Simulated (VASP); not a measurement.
# Sb2O3 (Fd-3m) in VASP: a series of runs

The runs below take Sb2O3 through single point, with PBEsol+D4.

All numbers are computed with VASP 6.6.1; they aren't measurements. Logs are shortened: lines on timing, memory, paths and dates and some standing lists are left out, and cuts for length are marked.

### 1 The cell of the first run

The structure is cubic, space group Fd-3m (No. 227). The conventional cell has a = 10.866 Å, b = 10.866 Å, c = 10.866 Å, α = 90.00°, β = 90.00°, γ = 90.00°. Within 2.8 Å of Sb (site symmetry 3m) lie 6 O at 2.00 to 2.77 Å. O (site symmetry 2mm) has 4 Sb at 2.00 to 2.77 Å and 8 O at 2.85 to 2.97 Å within 3.0 Å.

### 2 Single point, PBEsol+D4

File INCAR:

```
ALGO     = Normal         # electronic algorithm
EDIFF    = 1E-6           # SCF threshold, eV
ENCUT    = 600            # plane-wave cutoff, eV
GGA      = PS             # functional
GGA_COMPAT= False        
ISIF     = 2              # what is computed and relaxed
ISMEAR   = 0              # smearing method
IVDW     = 13             # dispersion correction
LASPH    = True           # aspherical terms in the spheres
LCHARG   = True           # write CHGCAR
LELF     = True           # ELF
LREAL    = False          # projectors in reciprocal space
LVHAR    = True         
LWAVE    = False          # write WAVECAR
NBANDS   = 72             # bands
NELM     = 120            # most SCF steps
PREC     = Accurate       # precision mode
SIGMA    = 0.02           # smearing width, eV
```

File KPOINTS:

```
k-points
0
Gamma
  4 4 4
```

File POSCAR:

```
Sb2O3
1.0
    0.0000000000      5.4331721496      5.4331721496
    5.4331721496      0.0000000000      5.4331721496
    5.4331721496      5.4331721496      0.0000000000
Sb O
8 12
Direct
    0.8806291315      0.8806291315      0.8806291315
    0.8918873945      0.3693708685      0.3693708685
    0.8806291315      0.8806291315      0.3581126055
    0.3693708685      0.8918873945      0.3693708685
    0.3581126055      0.8806291315      0.8806291315
    0.3693708685      0.3693708685      0.3693708685
    0.8806291315      0.3581126055      0.8806291315
    0.3693708685      0.3693708685      0.8918873945
    0.8065851900      0.1934148100      0.1934148100
    0.4434148100      0.0565851900      0.4434148100
    0.1934148100      0.8065851900      0.8065851900
    0.0565851900      0.4434148100      0.0565851900
    0.1934148100      0.8065851900      0.1934148100
    0.4434148100      0.4434148100      0.0565851900
    0.8065851900      0.1934148100      0.8065851900
    0.0565851900      0.0565851900      0.4434148100
    0.4434148100      0.0565851900      0.0565851900
    0.1934148100      0.1934148100      0.8065851900
    0.0565851900      0.4434148100      0.4434148100
    0.8065851900      0.8065851900      0.1934148100
```

Potentials or basis: VASP PAW PBE potentials, release 64 (Sb, O).

The run is started by

```
$ cat potpaw_PBE.64/Sb/POTCAR potpaw_PBE.64/O/POTCAR > POTCAR
$ mpirun -np 1 vasp_std > vasp.out
```

OUTCAR:

```text
EDIFF = 1E-6
   ENCUT = 600
   GGA = PS
   ISIF = 2
   ISMEAR = 0
   IVDW = 13
   LASPH = True
   LREAL = False
   NELM = 120
   PREC = Accurate

 ion  position               nearest neighbor table
   1  0.881  0.881  0.881-  11 2.00  15 2.00  20 2.00  16 2.77  17 2.77  12 2.77   3 3.67   5 3.67
                             7 3.67
   2  0.892  0.369  0.369-  19 2.00  16 2.00  12 2.00   9 2.77  15 2.77  20 2.77   4 3.67   6 3.67
                             8 3.67
   3  0.881  0.881  0.358-  20 2.00  13 2.00   9 2.00  16 2.77  19 2.77  10 2.77   1 3.67   5 3.67
                             7 3.67
   4  0.369  0.892  0.369-  10 2.00  16 2.00  17 2.00  13 2.77  11 2.77  20 2.77   2 3.67   6 3.67
                             8 3.67
   5  0.358  0.881  0.881-  11 2.00  13 2.00  18 2.00  17 2.77  10 2.77  14 2.77   1 3.67   3 3.67
                             7 3.67
   6  0.369  0.369  0.369-  10 2.00  14 2.00  19 2.00   9 2.77  18 2.77  13 2.77   2 3.67   4 3.67
                             8 3.67
   7  0.881  0.358  0.881-  15 2.00   9 2.00  18 2.00  12 2.77  14 2.77  19 2.77   1 3.67   3 3.67
                             5 3.67
   8  0.369  0.369  0.892-  14 2.00  12 2.00  17 2.00  18 2.77  11 2.77  15 2.77   2 3.67   4 3.67
                             6 3.67
   9  0.807  0.193  0.193-   3 2.00   7 2.00   2 2.77   6 2.77
  10  0.443  0.057  0.443-   4 2.00   6 2.00   5 2.77   3 2.77
  11  0.193  0.807  0.807-   5 2.00   1 2.00   4 2.77   8 2.77
  12  0.057  0.443  0.057-   2 2.00   8 2.00   7 2.77   1 2.77
  13  0.193  0.807  0.193-   3 2.00   5 2.00   4 2.77   6 2.77
  14  0.443  0.443  0.057-   8 2.00   6 2.00   7 2.77   5 2.77
  15  0.807  0.193  0.807-   7 2.00   1 2.00   2 2.77   8 2.77
  16  0.057  0.057  0.443-   2 2.00   4 2.00   3 2.77   1 2.77
  17  0.443  0.057  0.057-   4 2.00   8 2.00   5 2.77   1 2.77
  18  0.193  0.193  0.807-   5 2.00   7 2.00   8 2.77   6 2.77
  19  0.057  0.443  0.443-   2 2.00   6 2.00   3 2.77   7 2.77
  20  0.807  0.807  0.193-   3 2.00   1 2.00   2 2.77   4 2.77

  LATTYP: Found a face centered cubic cell.
 ALAT       =    10.8663442992

  Lattice vectors:

 A1 = (   0.0000000000,   5.4331721496,   5.4331721496)
 A2 = (   5.4331721496,   0.0000000000,   5.4331721496)
 A3 = (   5.4331721496,   5.4331721496,   0.0000000000)

Analysis of symmetry for initial positions (statically):
=====================================================================
 Subroutine PRICEL returns:
 Original cell was already a primitive cell.

 Routine SETGRP: Setting up the symmetry group for a
 face centered cubic supercell.

 Subroutine GETGRP returns: Found 48 space group operations
 (whereof 24 operations were pure point group operations)
 out of a pool of 48 trial point group operations.

The static configuration has the point symmetry T_d .
[... 145 lines left out ...]
   NELECT =     112.0000    total number of electrons
   NUPDOWN=      -1.0000    fix difference up-down
   EMIN   =  10.00;   EMAX   =-10.00  energy-range for DOS
   EFERMI =   0.00;   METHOD = LEGACY
   ISMEAR =     0;   SIGMA  =   0.02  broadening in eV -4-tet -1-fermi 0-gaus
   EFERMI_NEDOS =   21; number of points for ismear=-14 and -15
   IALGO  =     38    algorithm
   IMIX   =      4    mixing-type and parameters
     AMIX     =   0.40;   BMIX     =  1.00
     AMIX_MAG =   1.60;   BMIX_MAG =  1.00
  volume/ion in A,a.u.               =      16.04       108.23
  Fermi-wavevector in a.u.,A,eV,Ry     =   1.152791  2.178460 18.081162  1.328928
  Thomas-Fermi vector in A             =   2.289440
   LORBIT       =      0    0 simple, 1 ext, 2 COOP (PROOUT), +10 PAW based schemes
   GGA     = PS    functional components
   LHFCALC =     F    Hartree Fock is set to
   AEXX    =    0.0000 exact exchange contribution
   IVDW    =    13    specifies the selected vdW correction
   LEPSILON=     F    determine dielectric tensor
   LRPA    =     F    only Hartree local field effects (RPA)
 non-spin polarized calculation
 Gauss-broadening in eV      SIGMA  =   0.02
  energy-cutoff  :      600.00
  volume of cell :      320.77
 maximum number of plane-waves:     10777
 NGX is ok and might be reduce to    64
   NGX = 31   NGY = 31   NGZ = 31

 number of electron     111.9999998 magnetization

 Free energy of the ion-electron system (eV)
  ---------------------------------------------------
  ext. energy  EPLUGINS =         0.00000000
  ---------------------------------------------------
  free energy    TOTEN  =      -125.79458017 eV

  energy without entropy =     -125.79458017  energy(sigma->0) =     -125.79458017

 E-fermi :   4.8922     XC(G=0): -10.1688

 val. band max:        4.7452541882   @ k =   0.5000   0.0000   0.0000
 cond. band min:       7.4632451384   @ k =   0.0000   0.0000   0.0000
 fundamental gap:      2.7179909502
 Fermi energy:         4.8921553852

 k-point     1 :       0.0000    0.0000    0.0000
  band No.  band energies     occupation
      1     -14.1848      2.00000
      2     -13.1217      2.00000
      3     -12.7704      2.00000
      4     -12.7704      2.00000
      5     -12.7704      2.00000
      6     -12.7271      2.00000
[... 557 lines left out ...]
     67      10.5313      0.00000
     68      10.5313      0.00000
 [bands above 68 left out]

------------------------ aborting loop because EDIFF is reached ----------------------------------------

  DFT-D4 for vdW energy calculation

  Edisp (eV):   -3.25427

  FORCE on cell =-STRESS in cart. coord.  units (eV):
  Direction    XX          YY          ZZ          XY          YZ          ZX
  --------------------------------------------------------------------------------------
  -------------------------------------------------------------------------------------
  Total       0.21785     0.21785     0.21785    -0.00000     0.00000     0.00000
  in kB       1.08810     1.08810     1.08810    -0.00000     0.00000     0.00000
  external pressure =        1.09 kB  Pullay stress =        0.00 kB

 VOLUME and BASIS-vectors are now :
 -----------------------------------------------------------------------------
  energy-cutoff  :      600.00
  volume of cell :      320.77
      direct lattice vectors                 reciprocal lattice vectors
     0.000000000  5.433172150  5.433172150    -0.092027270  0.092027270  0.092027270
     5.433172150  0.000000000  5.433172150     0.092027270 -0.092027270  0.092027270
     5.433172150  5.433172150  0.000000000     0.092027270  0.092027270 -0.092027270

 POSITION                                       TOTAL-FORCE (eV/Angst)
 -----------------------------------------------------------------------------------
      9.56922      9.56922      9.56922        -0.090493     -0.090493     -0.090493
      4.01371      6.85263      6.85263         0.090493     -0.090493     -0.090493
      6.73030      6.73030      9.56922         0.090493      0.090493     -0.090493
      6.85263      4.01371      6.85263        -0.090493      0.090493     -0.090493
      9.56922      6.73030      6.73030        -0.090493      0.090493      0.090493
      4.01371      4.01371      4.01371         0.090493      0.090493      0.090493
[... 12 lines left out ...]
      4.81830      2.71659      2.71659         0.019014      0.000000      0.000000
      5.43317      5.43317      8.76463         0.000000      0.000000     -0.019014
 -----------------------------------------------------------------------------------
    total drift:                                0.000000      0.000000      0.000000

  FREE ENERGIE OF THE ION-ELECTRON SYSTEM (eV)
  ---------------------------------------------------
  free  energy   TOTEN  =      -129.0488462816 eV

  energy  without entropy=     -129.0488462816  energy(sigma->0) =     -129.04884628
```

OSZICAR:

```text
N       E                     dE             d eps       ncg     rms          rms(c)
DAV:   1     0.102388700561E+04    0.10239E+04   -0.53233E+04  1152   0.155E+03
DAV:   2    -0.154581255996E+02   -0.10393E+04   -0.99201E+03  1448   0.307E+02
DAV:   3    -0.141780730993E+03   -0.12632E+03   -0.12460E+03  1344   0.126E+02
DAV:   4    -0.145693426392E+03   -0.39127E+01   -0.38920E+01  1440   0.222E+01
DAV:   5    -0.145804772936E+03   -0.11135E+00   -0.11126E+00  1456   0.378E+00    0.286E+01
DAV:   6    -0.126173288503E+03    0.19631E+02   -0.10431E+02  1288   0.377E+01    0.149E+01
DAV:   7    -0.126063247051E+03    0.11004E+00   -0.74103E+00  1296   0.972E+00    0.564E+00
DAV:   8    -0.125851972109E+03    0.21127E+00   -0.65998E-01  1352   0.333E+00    0.214E+00
DAV:   9    -0.125789931150E+03    0.62041E-01   -0.11755E-01  1344   0.153E+00    0.326E-01
DAV:  10    -0.125793644134E+03   -0.37130E-02   -0.14638E-02  1296   0.424E-01    0.127E-01
DAV:  11    -0.125794510902E+03   -0.86677E-03   -0.17194E-03  1312   0.140E-01    0.759E-02
DAV:  12    -0.125794564815E+03   -0.53913E-04   -0.41545E-04  1456   0.750E-02    0.338E-02
DAV:  13    -0.125794577398E+03   -0.12583E-04   -0.61652E-05  1296   0.303E-02    0.116E-02
DAV:  14    -0.125794579732E+03   -0.23340E-05   -0.10956E-05  1344   0.103E-02    0.414E-03
DAV:  15    -0.125794580174E+03   -0.44150E-06   -0.59125E-07   864   0.285E-03
   1 F= -.12904885E+03 E0= -.12904885E+03  d E =-.524240E-26
```

stdout:

```text
POSCAR found type information on POSCAR SbO
 POSCAR found :  2 types and      20 ions
 scaLAPACK will be used
 -----------------------------------------------------------------------------
|                                                                             |
|                                                                             |
|     You have a (more or less) 'large supercell' and for larger cells it     |
|     might be more efficient to use real-space projection operators.         |
|     Therefore, try LREAL= Auto in the INCAR file.                           |
|     Mind: For very accurate calculation, you might also keep the            |
|     reciprocal projection scheme (i.e. LREAL=.FALSE.).                      |
|                                                                             |
 -----------------------------------------------------------------------------

 -----------------------------------------------------------------------------
|                                                                             |
|                                                                             |
|     You enforced a specific xc type in the INCAR file but a different       |
|     I HOPE YOU KNOW WHAT YOU ARE DOING!                                     |
|                                                                             |
 -----------------------------------------------------------------------------

 LDA part: xc-table for (Slater+PW92), standard interpolation
 POSCAR, INCAR and KPOINTS ok, starting setup
 FFT: planning ... GRIDC
 FFT: planning ... GRID_SOFT
 FFT: planning ... GRID
 WAVECAR not read
 entering main loop
```

Run time: 16 min. Hardware: 1 thread of Intel Xeon 8259CL, shared host; peak memory 0.6 GiB.

What came out:

```yaml
Free_energy: -129.0488 eV
Pressure: 0.1 GPa
Largest_force: 0.157 eV/Å
Band_gap_on_the_k_mesh: 2.72 eV (least direct gap 2.99 eV)
Dispersion_energy_per_atom: -0.163 eV
```

Forces on the atoms (eV/Å):
```
Sb  -0.090 -0.090 -0.090
Sb   0.090 -0.090 -0.090
Sb   0.090  0.090 -0.090
Sb  -0.090  0.090 -0.090
Sb  -0.090  0.090  0.090
Sb   0.090  0.090  0.090
Sb   0.090 -0.090  0.090
Sb  -0.090 -0.090  0.090
O    0.019  0.000  0.000
O    0.000  0.019  0.000
O   -0.019  0.000  0.000
O    0.000 -0.019  0.000
O    0.000  0.019  0.000
O    0.000  0.000  0.019
O    0.000 -0.019  0.000
O    0.000  0.000 -0.019
O   -0.019  0.000  0.000
O    0.000  0.000  0.019
O    0.019  0.000  0.000
O    0.000  0.000 -0.019
```

Caveat: the PAW data sets were made with another functional, which shifts forces and pressure a little; spin-orbit coupling is left out, which moves the levels of the heavy elements.

(Part 1 of 2 ends here.)
